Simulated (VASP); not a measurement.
# Mn2Al3 (P4_132) in VASP: relaxation of cell and atoms with PBEsol

Aim: the relaxation of cell and atoms of Mn2Al3 with PBEsol.

All numbers are computed with VASP 6.6.1; they aren't measurements. Logs are shortened: lines on timing, memory, paths and dates and some standing lists are left out, and cuts for length are marked.

## 1. The cell of the first run

The structure is cubic, space group P4_132 (No. 213). Conventional cell: a = 6.333 Å, b = 6.333 Å, c = 6.333 Å, α = 90.00°, β = 90.00°, γ = 90.00°. Within 3.1 Å of Mn (site symmetry 3) lie 3 Mn at 2.34 Å and 9 Al at 2.59 to 2.70 Å. Within 3.4 Å of Al (site symmetry 2) lie 6 Mn at 2.59 to 2.70 Å and 8 Al at 2.65 to 3.27 Å.

## 2. Relaxation of cell and atoms, PBEsol

INCAR

```
PREC = Accurate
ENCUT = 600
EDIFF = 1E-6
ISMEAR = 0
SIGMA = 0.1
LREAL = Auto
LASPH = True
NELM = 100
ALGO = Fast
ISIF = 3
LWAVE = False
LCHARG = False
GGA = PS
IBRION = 2
NSW = 100
EDIFFG = -0.005
```

KPOINTS

```
regular mesh
0
Gamma
  6 6 6
```

POSCAR

```
Mn2Al3
1.0
    6.3334714600      0.0000000000      0.0000000000
    0.0000000000      6.3334714600      0.0000000000
    0.0000000000      0.0000000000      6.3334714600
Mn Al
8 12
Direct
    0.1785708000      0.8214292000      0.3214292000
    0.3214292000      0.1785708000      0.8214292000
    0.8214292000      0.3214292000      0.1785708000
    0.6785708000      0.6785708000      0.6785708000
    0.5714292000      0.4285708000      0.9285708000
    0.4285708000      0.9285708000      0.5714292000
    0.9285708000      0.5714292000      0.4285708000
    0.0714292000      0.0714292000      0.0714292000
    0.7958791600      0.9541208400      0.3750000000
    0.7041208400      0.0458791600      0.8750000000
    0.2041208400      0.4541208400      0.1250000000
    0.2958791600      0.5458791600      0.6250000000
    0.9541208400      0.3750000000      0.7958791600
    0.0458791600      0.8750000000      0.7041208400
    0.4541208400      0.1250000000      0.2041208400
    0.5458791600      0.6250000000      0.2958791600
    0.3750000000      0.7958791600      0.9541208400
    0.8750000000      0.7041208400      0.0458791600
    0.1250000000      0.2041208400      0.4541208400
    0.6250000000      0.2958791600      0.5458791600
```

Potentials or basis: VASP PAW PBE potentials, release 64 (Mn_pv, Al).

On the command line:

```
$ cat potpaw_PBE.64/Mn_pv/POTCAR potpaw_PBE.64/Al/POTCAR > POTCAR
$ mpirun -np 1 vasp_std > vasp.out
```

OUTCAR:

```text
PREC = Accurate
   ENCUT = 600
   EDIFF = 1E-6
   ISMEAR = 0
   LREAL = Auto
   LASPH = True
   NELM = 100
   ISIF = 3
   GGA = PS
   IBRION = 2
   NSW = 100
   EDIFFG = -0.005

 ion  position               nearest neighbor table
   1  0.179  0.821  0.321-   6 2.34   8 2.34   7 2.34   9 2.59  14 2.59  19 2.59  16 2.64  17 2.64
                            11 2.64  15 2.70  18 2.70  12 2.70
   2  0.321  0.179  0.821-   6 2.34   8 2.34   5 2.34  10 2.59  15 2.59  17 2.59  12 2.64  13 2.64
                            19 2.64  14 2.70  11 2.70  20 2.70
   3  0.821  0.321  0.179-   5 2.34   7 2.34   8 2.34  11 2.59  13 2.59  18 2.59  15 2.64   9 2.64
                            20 2.64  10 2.70  19 2.70  16 2.70
   4  0.679  0.679  0.679-   5 2.34   7 2.34   6 2.34  12 2.59  16 2.59  20 2.59  10 2.64  18 2.64
                            14 2.64  17 2.70   9 2.70  13 2.70
   5  0.571  0.429  0.929-   3 2.34   4 2.34   2 2.34  10 2.59  13 2.59  20 2.59  16 2.64  17 2.64
                            11 2.64  15 2.70  18 2.70  12 2.70
   6  0.429  0.929  0.571-   1 2.34   2 2.34   4 2.34  12 2.59  14 2.59  17 2.59  15 2.64   9 2.64
                            20 2.64  10 2.70  19 2.70  16 2.70
   7  0.929  0.571  0.429-   3 2.34   4 2.34   1 2.34   9 2.59  16 2.59  18 2.59  12 2.64  13 2.64
                            19 2.64  14 2.70  11 2.70  20 2.70
   8  0.071  0.071  0.071-   1 2.34   2 2.34   3 2.34  11 2.59  15 2.59  19 2.59  10 2.64  18 2.64
                            14 2.64  17 2.70   9 2.70  13 2.70
   9  0.796  0.954  0.375-   1 2.59   7 2.59   6 2.64   3 2.64  15 2.65  20 2.65  16 2.67  18 2.67
[... 9 lines left out ...]
  14  0.046  0.875  0.704-   1 2.59   6 2.59   4 2.64   8 2.64  10 2.65  18 2.65  12 2.67  17 2.67
                             9 2.67  19 2.67   7 2.70   2 2.70  13 3.27  13 3.27
  15  0.454  0.125  0.204-   2 2.59   8 2.59   6 2.64   3 2.64   9 2.65  20 2.65  11 2.67  17 2.67
                            19 2.67  10 2.67   1 2.70   5 2.70  16 3.27  16 3.27
  16  0.546  0.625  0.296-   4 2.59   7 2.59   5 2.64   1 2.64  11 2.65  17 2.65  12 2.67   9 2.67
                            18 2.67  20 2.67   6 2.70   3 2.70  15 3.27  15 3.27
  17  0.375  0.796  0.954-   2 2.59   6 2.59   5 2.64   1 2.64  11 2.65  16 2.65  12 2.67  14 2.67
                            15 2.67  10 2.67   4 2.70   8 2.70  18 3.27  18 3.27
  18  0.875  0.704  0.046-   3 2.59   7 2.59   4 2.64   8 2.64  10 2.65  14 2.65  11 2.67  13 2.67
                             9 2.67  16 2.67   1 2.70   5 2.70  17 3.27  17 3.27
  19  0.125  0.204  0.454-   1 2.59   8 2.59   7 2.64   2 2.64  12 2.65  13 2.65   9 2.67  11 2.67
                            14 2.67  15 2.67   3 2.70   6 2.70  20 3.27  20 3.27
  20  0.625  0.296  0.546-   4 2.59   5 2.59   3 2.64   6 2.64   9 2.65  15 2.65  12 2.67  13 2.67
                            10 2.67  16 2.67   2 2.70   7 2.70  19 3.27  19 3.27

  LATTYP: Found a simple cubic cell.
 ALAT       =     6.3334714600

  Lattice vectors:

 A1 = (   6.3334714600,   0.0000000000,   0.0000000000)
 A2 = (   0.0000000000,   6.3334714600,   0.0000000000)
 A3 = (   0.0000000000,   0.0000000000,   6.3334714600)

Analysis of symmetry for initial positions (statically):
=====================================================================
[... 179 lines left out ...]
  Fermi-wavevector in a.u.,A,eV,Ry     =   1.342175  2.536342 24.509980  1.801433
  Thomas-Fermi vector in A             =   2.470350
   LORBIT       =      0    0 simple, 1 ext, 2 COOP (PROOUT), +10 PAW based schemes
   GGA     = PS    functional components
   LHFCALC =     F    Hartree Fock is set to
   AEXX    =    0.0000 exact exchange contribution
   IVDW    =     0    specifies the selected vdW correction
   LEPSILON=     F    determine dielectric tensor
   LRPA    =     F    only Hartree local field effects (RPA)
 conjugate gradient relaxation of ions
 non-spin polarized calculation
 RMM-DIIS sequential band-by-band and
 Gauss-broadening in eV      SIGMA  =   0.10
  energy-cutoff  :      600.00
  volume of cell :      254.05
 maximum number of plane-waves:      8494
 NGX is ok and might be reduce to    54
   NGX = 25   NGY = 25   NGZ = 25

--------------------------------------- Ionic step        1  -------------------------------------------

 number of electron     139.9999987 magnetization

 Free energy of the ion-electron system (eV)
  ---------------------------------------------------
  ext. energy  EPLUGINS =         0.00000000
  ---------------------------------------------------
  free energy    TOTEN  =      -131.98593946 eV

  energy without entropy =     -131.94219037  energy(sigma->0) =     -131.96406491

------------------------ aborting loop because EDIFF is reached ----------------------------------------

  FORCE on cell =-STRESS in cart. coord.  units (eV):
  Direction    XX          YY          ZZ          XY          YZ          ZX
  --------------------------------------------------------------------------------------
  -------------------------------------------------------------------------------------
  Total        0.0787662      0.0787662      0.0787662      0.0000000      0.0000000     -0.0000000
  in kB        0.4967350      0.4967350      0.4967350      0.0000000      0.0000000     -0.0000000
  external PRESSURE =       0.4967350 kB  Pullay stress =       0.0000000 kB
[... 365 lines left out ...]
--------------------------------------- Ionic step        8  -------------------------------------------

 number of electron     139.9999985 magnetization

 Free energy of the ion-electron system (eV)
  ---------------------------------------------------
  ext. energy  EPLUGINS =         0.00000000
  ---------------------------------------------------
  free energy    TOTEN  =      -131.98747580 eV

  energy without entropy =     -131.94396598  energy(sigma->0) =     -131.96572089

 E-fermi :   9.9316     XC(G=0): -11.9701

 val. band max:        9.9217768615   @ k =   0.5000   0.1667   0.0000
 cond. band min:       9.9405053652   @ k =   0.5000   0.5000   0.3333
 fundamental gap:      0.0187285037
 Fermi energy:         9.9316262373

 k-point     1 :       0.0000    0.0000    0.0000
  band No.  band energies     occupation
      1     -38.1627      2.00000
      2     -38.1627      2.00000
      3     -38.1508      2.00000
      4     -38.1508      2.00000
      5     -38.1508      2.00000
      6     -37.9855      2.00000
[... 1689 lines left out ...]
     81      11.3231      0.00000
     82      11.3231      0.00000
 [bands above 82 left out]

------------------------ aborting loop because EDIFF is reached ----------------------------------------

  FORCE on cell =-STRESS in cart. coord.  units (eV):
  Direction    XX          YY          ZZ          XY          YZ          ZX
  --------------------------------------------------------------------------------------
  -------------------------------------------------------------------------------------
  Total       -0.0070025     -0.0070025     -0.0070025      0.0000000      0.0000000      0.0000000
  in kB       -0.0441424     -0.0441424     -0.0441424      0.0000000      0.0000000      0.0000000
  external PRESSURE =      -0.0441424 kB  Pullay stress =       0.0000000 kB
[... 35 lines left out ...]
  FREE ENERGIE OF THE ION-ELECTRON SYSTEM (eV)
  ---------------------------------------------------
  free  energy   TOTEN  =      -131.9874758001 eV

  energy  without entropy=     -131.9439659796  energy(sigma->0) =     -131.96572089

 reached required accuracy - stopping structural energy minimisation
```

OSZICAR:

```text
N       E                     dE             d eps       ncg     rms          rms(c)
DAV:   1     0.170879573741E+04    0.17088E+04   -0.77721E+04  3560   0.201E+03
DAV:   2     0.273774390344E+02   -0.16814E+04   -0.16318E+04  3360   0.566E+02
DAV:   3    -0.140584652615E+03   -0.16796E+03   -0.15991E+03  4320   0.175E+02
[... 68 lines left out ...]
RMM:   4    -0.131987480294E+03   -0.69234E-05   -0.11533E-04  4154   0.434E-02    0.256E-02
RMM:   5    -0.131987479838E+03    0.45621E-06   -0.48825E-05  3495   0.347E-02    0.232E-02
RMM:   6    -0.131987478945E+03    0.89245E-06   -0.16083E-05  3458   0.177E-02    0.136E-02
RMM:   7    -0.131987476155E+03    0.27902E-05   -0.48068E-06  2707   0.114E-02    0.554E-03
RMM:   8    -0.131987475800E+03    0.35494E-06   -0.44527E-06  2646   0.693E-03
   8 F= -.13198748E+03 E0= -.13196572E+03  d E =-.531546E-04
```

CONTCAR:

```text
Mn2Al3
   1.00000000000000
     6.3343414950439580    0.0000000000000000   -0.0000000000000000
     0.0000000000000000    6.3343414950439580   -0.0000000000000000
     0.0000000000000000    0.0000000000000000    6.3343414950439580
  Mn              Al
     8    12
Direct
     0.1786037939422557    0.8213962060577443    0.3213962060577443
     0.3213962060577443    0.1786037939422557    0.8213962060577443
     0.8213962060577443    0.3213962060577443    0.1786037939422557
     0.6786037939422557    0.6786037939422557    0.6786037939422557
     0.5713962060577443    0.4286037939422557    0.9286037939422557
     0.4286037939422557    0.9286037939422557    0.5713962060577443
[... 12 lines left out ...]
     0.1250000000000000    0.2036805507606857    0.4536805507606857
     0.6250000000000000    0.2963194492393143    0.5463194492393144

  0.00000000E+00  0.00000000E+00  0.00000000E+00
  0.00000000E+00  0.00000000E+00  0.00000000E+00
  0.00000000E+00  0.00000000E+00  0.00000000E+00
  0.00000000E+00  0.00000000E+00  0.00000000E+00
  0.00000000E+00  0.00000000E+00  0.00000000E+00
  0.00000000E+00  0.00000000E+00  0.00000000E+00
[... 12 lines left out ...]
  0.00000000E+00  0.00000000E+00  0.00000000E+00
  0.00000000E+00  0.00000000E+00  0.00000000E+00
```

It took 68 min on 1 thread of Oxide Virtual Turin-like, shared host; peak memory 0.58 GiB.

What came out:

* Free energy: -131.9875 eV
* Relaxed volume: 12.71 Å³/atom
* Relaxed cell: a = 6.334 Å, b = 6.334 Å, c = 6.334 Å, α = 90.00°, β = 90.00°, γ = 90.00°
* Space group after relaxing (to 0.1 Å): P4_132 (No. 213)
* Energy gained by relaxing: 0.1 meV/atom
* Ionic steps: 8
* Pressure after relaxing: 0.0 GPa
* Largest force after relaxing: 0.004 eV/Å
* Band gap on the k mesh: zero (bands 70 and 71 overlap by 0.26 eV)

Forces on the atoms (eV/Å):
```
Mn   0.002 -0.002 -0.002
Mn  -0.002  0.002 -0.002
Mn  -0.002 -0.002  0.002
Mn   0.002  0.002  0.002
Mn  -0.002  0.002  0.002
Mn   0.002  0.002 -0.002
Mn   0.002 -0.002  0.002
Mn  -0.002 -0.002 -0.002
Al   0.001 -0.001  0.000
Al  -0.001  0.001  0.000
Al  -0.001 -0.001  0.000
Al   0.001  0.001  0.000
Al  -0.001  0.000  0.001
Al   0.001  0.000 -0.001
Al  -0.001  0.000 -0.001
Al   0.001  0.000  0.001
Al   0.000  0.001 -0.001
Al   0.000 -0.001  0.001
Al   0.000 -0.001 -0.001
Al   0.000  0.001  0.001
```

Step by step:
```tsv
step	energy change (eV)	largest force (eV/Å)	pressure (GPa)	volume (Å³)
1	0.0000	0.0630	0.05	254.05
2	-0.0014	0.0128	-0.06	254.20
3	-0.0014	0.0133	-0.06	254.22
4	-0.0015	0.0086	0.10	254.05
5	-0.0015	0.0108	0.08	254.11
6	-0.0015	0.0120	0.02	254.13
7	-0.0015	0.0105	0.04	254.11
8	-0.0015	0.0038	0.00	254.16
```

Final structure:
```xyz
20
Lattice="6.3343 0.0000 0.0000 0.0000 6.3343 0.0000 0.0000 0.0000 6.3343" Properties=species:S:1:pos:R:3 pbc="T T T"
Mn    1.1313    5.2030    2.0358
Mn    2.0358    1.1313    5.2030
Mn    5.2030    2.0358    1.1313
Mn    4.2985    4.2985    4.2985
Mn    3.6194    2.7149    5.8821
Mn    2.7149    5.8821    3.6194
Mn    5.8821    3.6194    2.7149
Mn    0.4522    0.4522    0.4522
Al    5.0442    6.0409    2.3754
Al    4.4574    0.2934    5.5425
Al    1.2902    2.8738    0.7918
Al    1.8770    3.4606    3.9590
Al    6.0409    2.3754    5.0442
Al    0.2934    5.5425    4.4574
Al    2.8738    0.7918    1.2902
Al    3.4606    3.9590    1.8770
Al    2.3754    5.0442    6.0409
Al    5.5425    4.4574    0.2934
Al    0.7918    1.2902    2.8738
Al    3.9590    1.8770    3.4606
```

Levels at points of the mesh, in eV from the Fermi level:
```csv
k point,band 67,band 68,band 69,band 70,band 71,band 72,band 73,band 74
"(0.00, 0.00, 0.00)",-0.86,-0.58,-0.58,-0.58,0.25,0.25,0.38,0.38
"(0.50, 0.00, 0.00)",-0.92,-0.92,0.10,0.10,0.19,0.19,0.31,0.31
"(0.50, 0.50, 0.00)",-0.50,-0.50,-0.04,-0.04,0.18,0.18,0.45,0.45
"(0.50, 0.50, 0.50)",-0.55,-0.55,0.11,0.11,0.11,0.11,0.56,0.56
```

Caveat: the PAW data sets were made with another functional, which shifts forces and pressure a little; the run has no spin polarisation.
